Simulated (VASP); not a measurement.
CsSrF3 under changes of volume

One of the cells (22.046 Å³/atom); the others are scaled copies at fixed shape and fractional positions:

```
Cs Sr F
1.0
     4.79479    0.00000    0.00000
     0.00000    4.79479    0.00000
     0.00000    0.00000    4.79479
Cs Sr F
1 1 3
Direct
  0.00000 0.00000 0.00000
  0.50000 0.50000 0.50000
  0.50000 0.50000 0.00000
  0.50000 0.00000 0.50000
  0.00000 0.50000 0.50000
```

The cell comes from a database or a generator and needn't be the stable form of this composition.

* Program: VASP 6.6.1
* Functional: r2SCAN
* Potentials or basis: VASP PAW PBE potentials, release 64 (Cs_sv, Sr_sv, F)
* Cutoff: 520 eV
* k mesh: 6 × 6 × 6
* Occupations: fermi-dirac, width 0.05 eV
* Spin: no spin polarisation

```csv
volume (Å³/atom),energy over the lowest point (meV/atom),pressure (GPa),gap on the mesh (eV)
20.317,?,?,?
20.750,7.38,2.3,7.32
21.182,2.23,1.2,7.23
22.046,0.00,-0.7,7.07
22.479,2.43,-1.5,6.97
22.911,6.83,-2.2,6.87
```

Problem. What does the run at 20.317 Å³/atom give?

Solution. Energy over the lowest point 15.71 meV/atom; pressure 3.5 GPa; gap on the mesh 7.40 eV.

Worked out: A Birch-Murnaghan fit of order 3 (a polynomial in V^(-2/3)) to the other rows has its minimum at 21.80 Å³/atom with B0 = V·E''(V) = 45 GPa and B' = 4.5. It gives 15.69 meV/atom at 20.317 Å³/atom, against the run's 15.71, and -dE/dV = 3.7 GPa, against 3.5. A parabola through the other rows of the gap, of slope -3.26 eV per unit of ln V there, extrapolates to 7.39 eV, against the run's 7.40.

Energies are extrapolated to zero smearing.

Caveats: the PAW data sets were made with another functional, which shifts forces and pressure a little; spin-orbit coupling is left out, which moves the levels of the heavy elements.

A mesh can miss the band edges.

Run times: 6 timed runs behind this (r2SCAN equation of state; inputs of 5 atoms) took 90 s to 1.8 min of wall time each (median 1.7 min), on one MPI rank of Intel Xeon 6975P-C (Granite Rapids). Launch command: `mpirun -np 1 vasp_std > vasp.out`. The hosts were shared with other jobs.
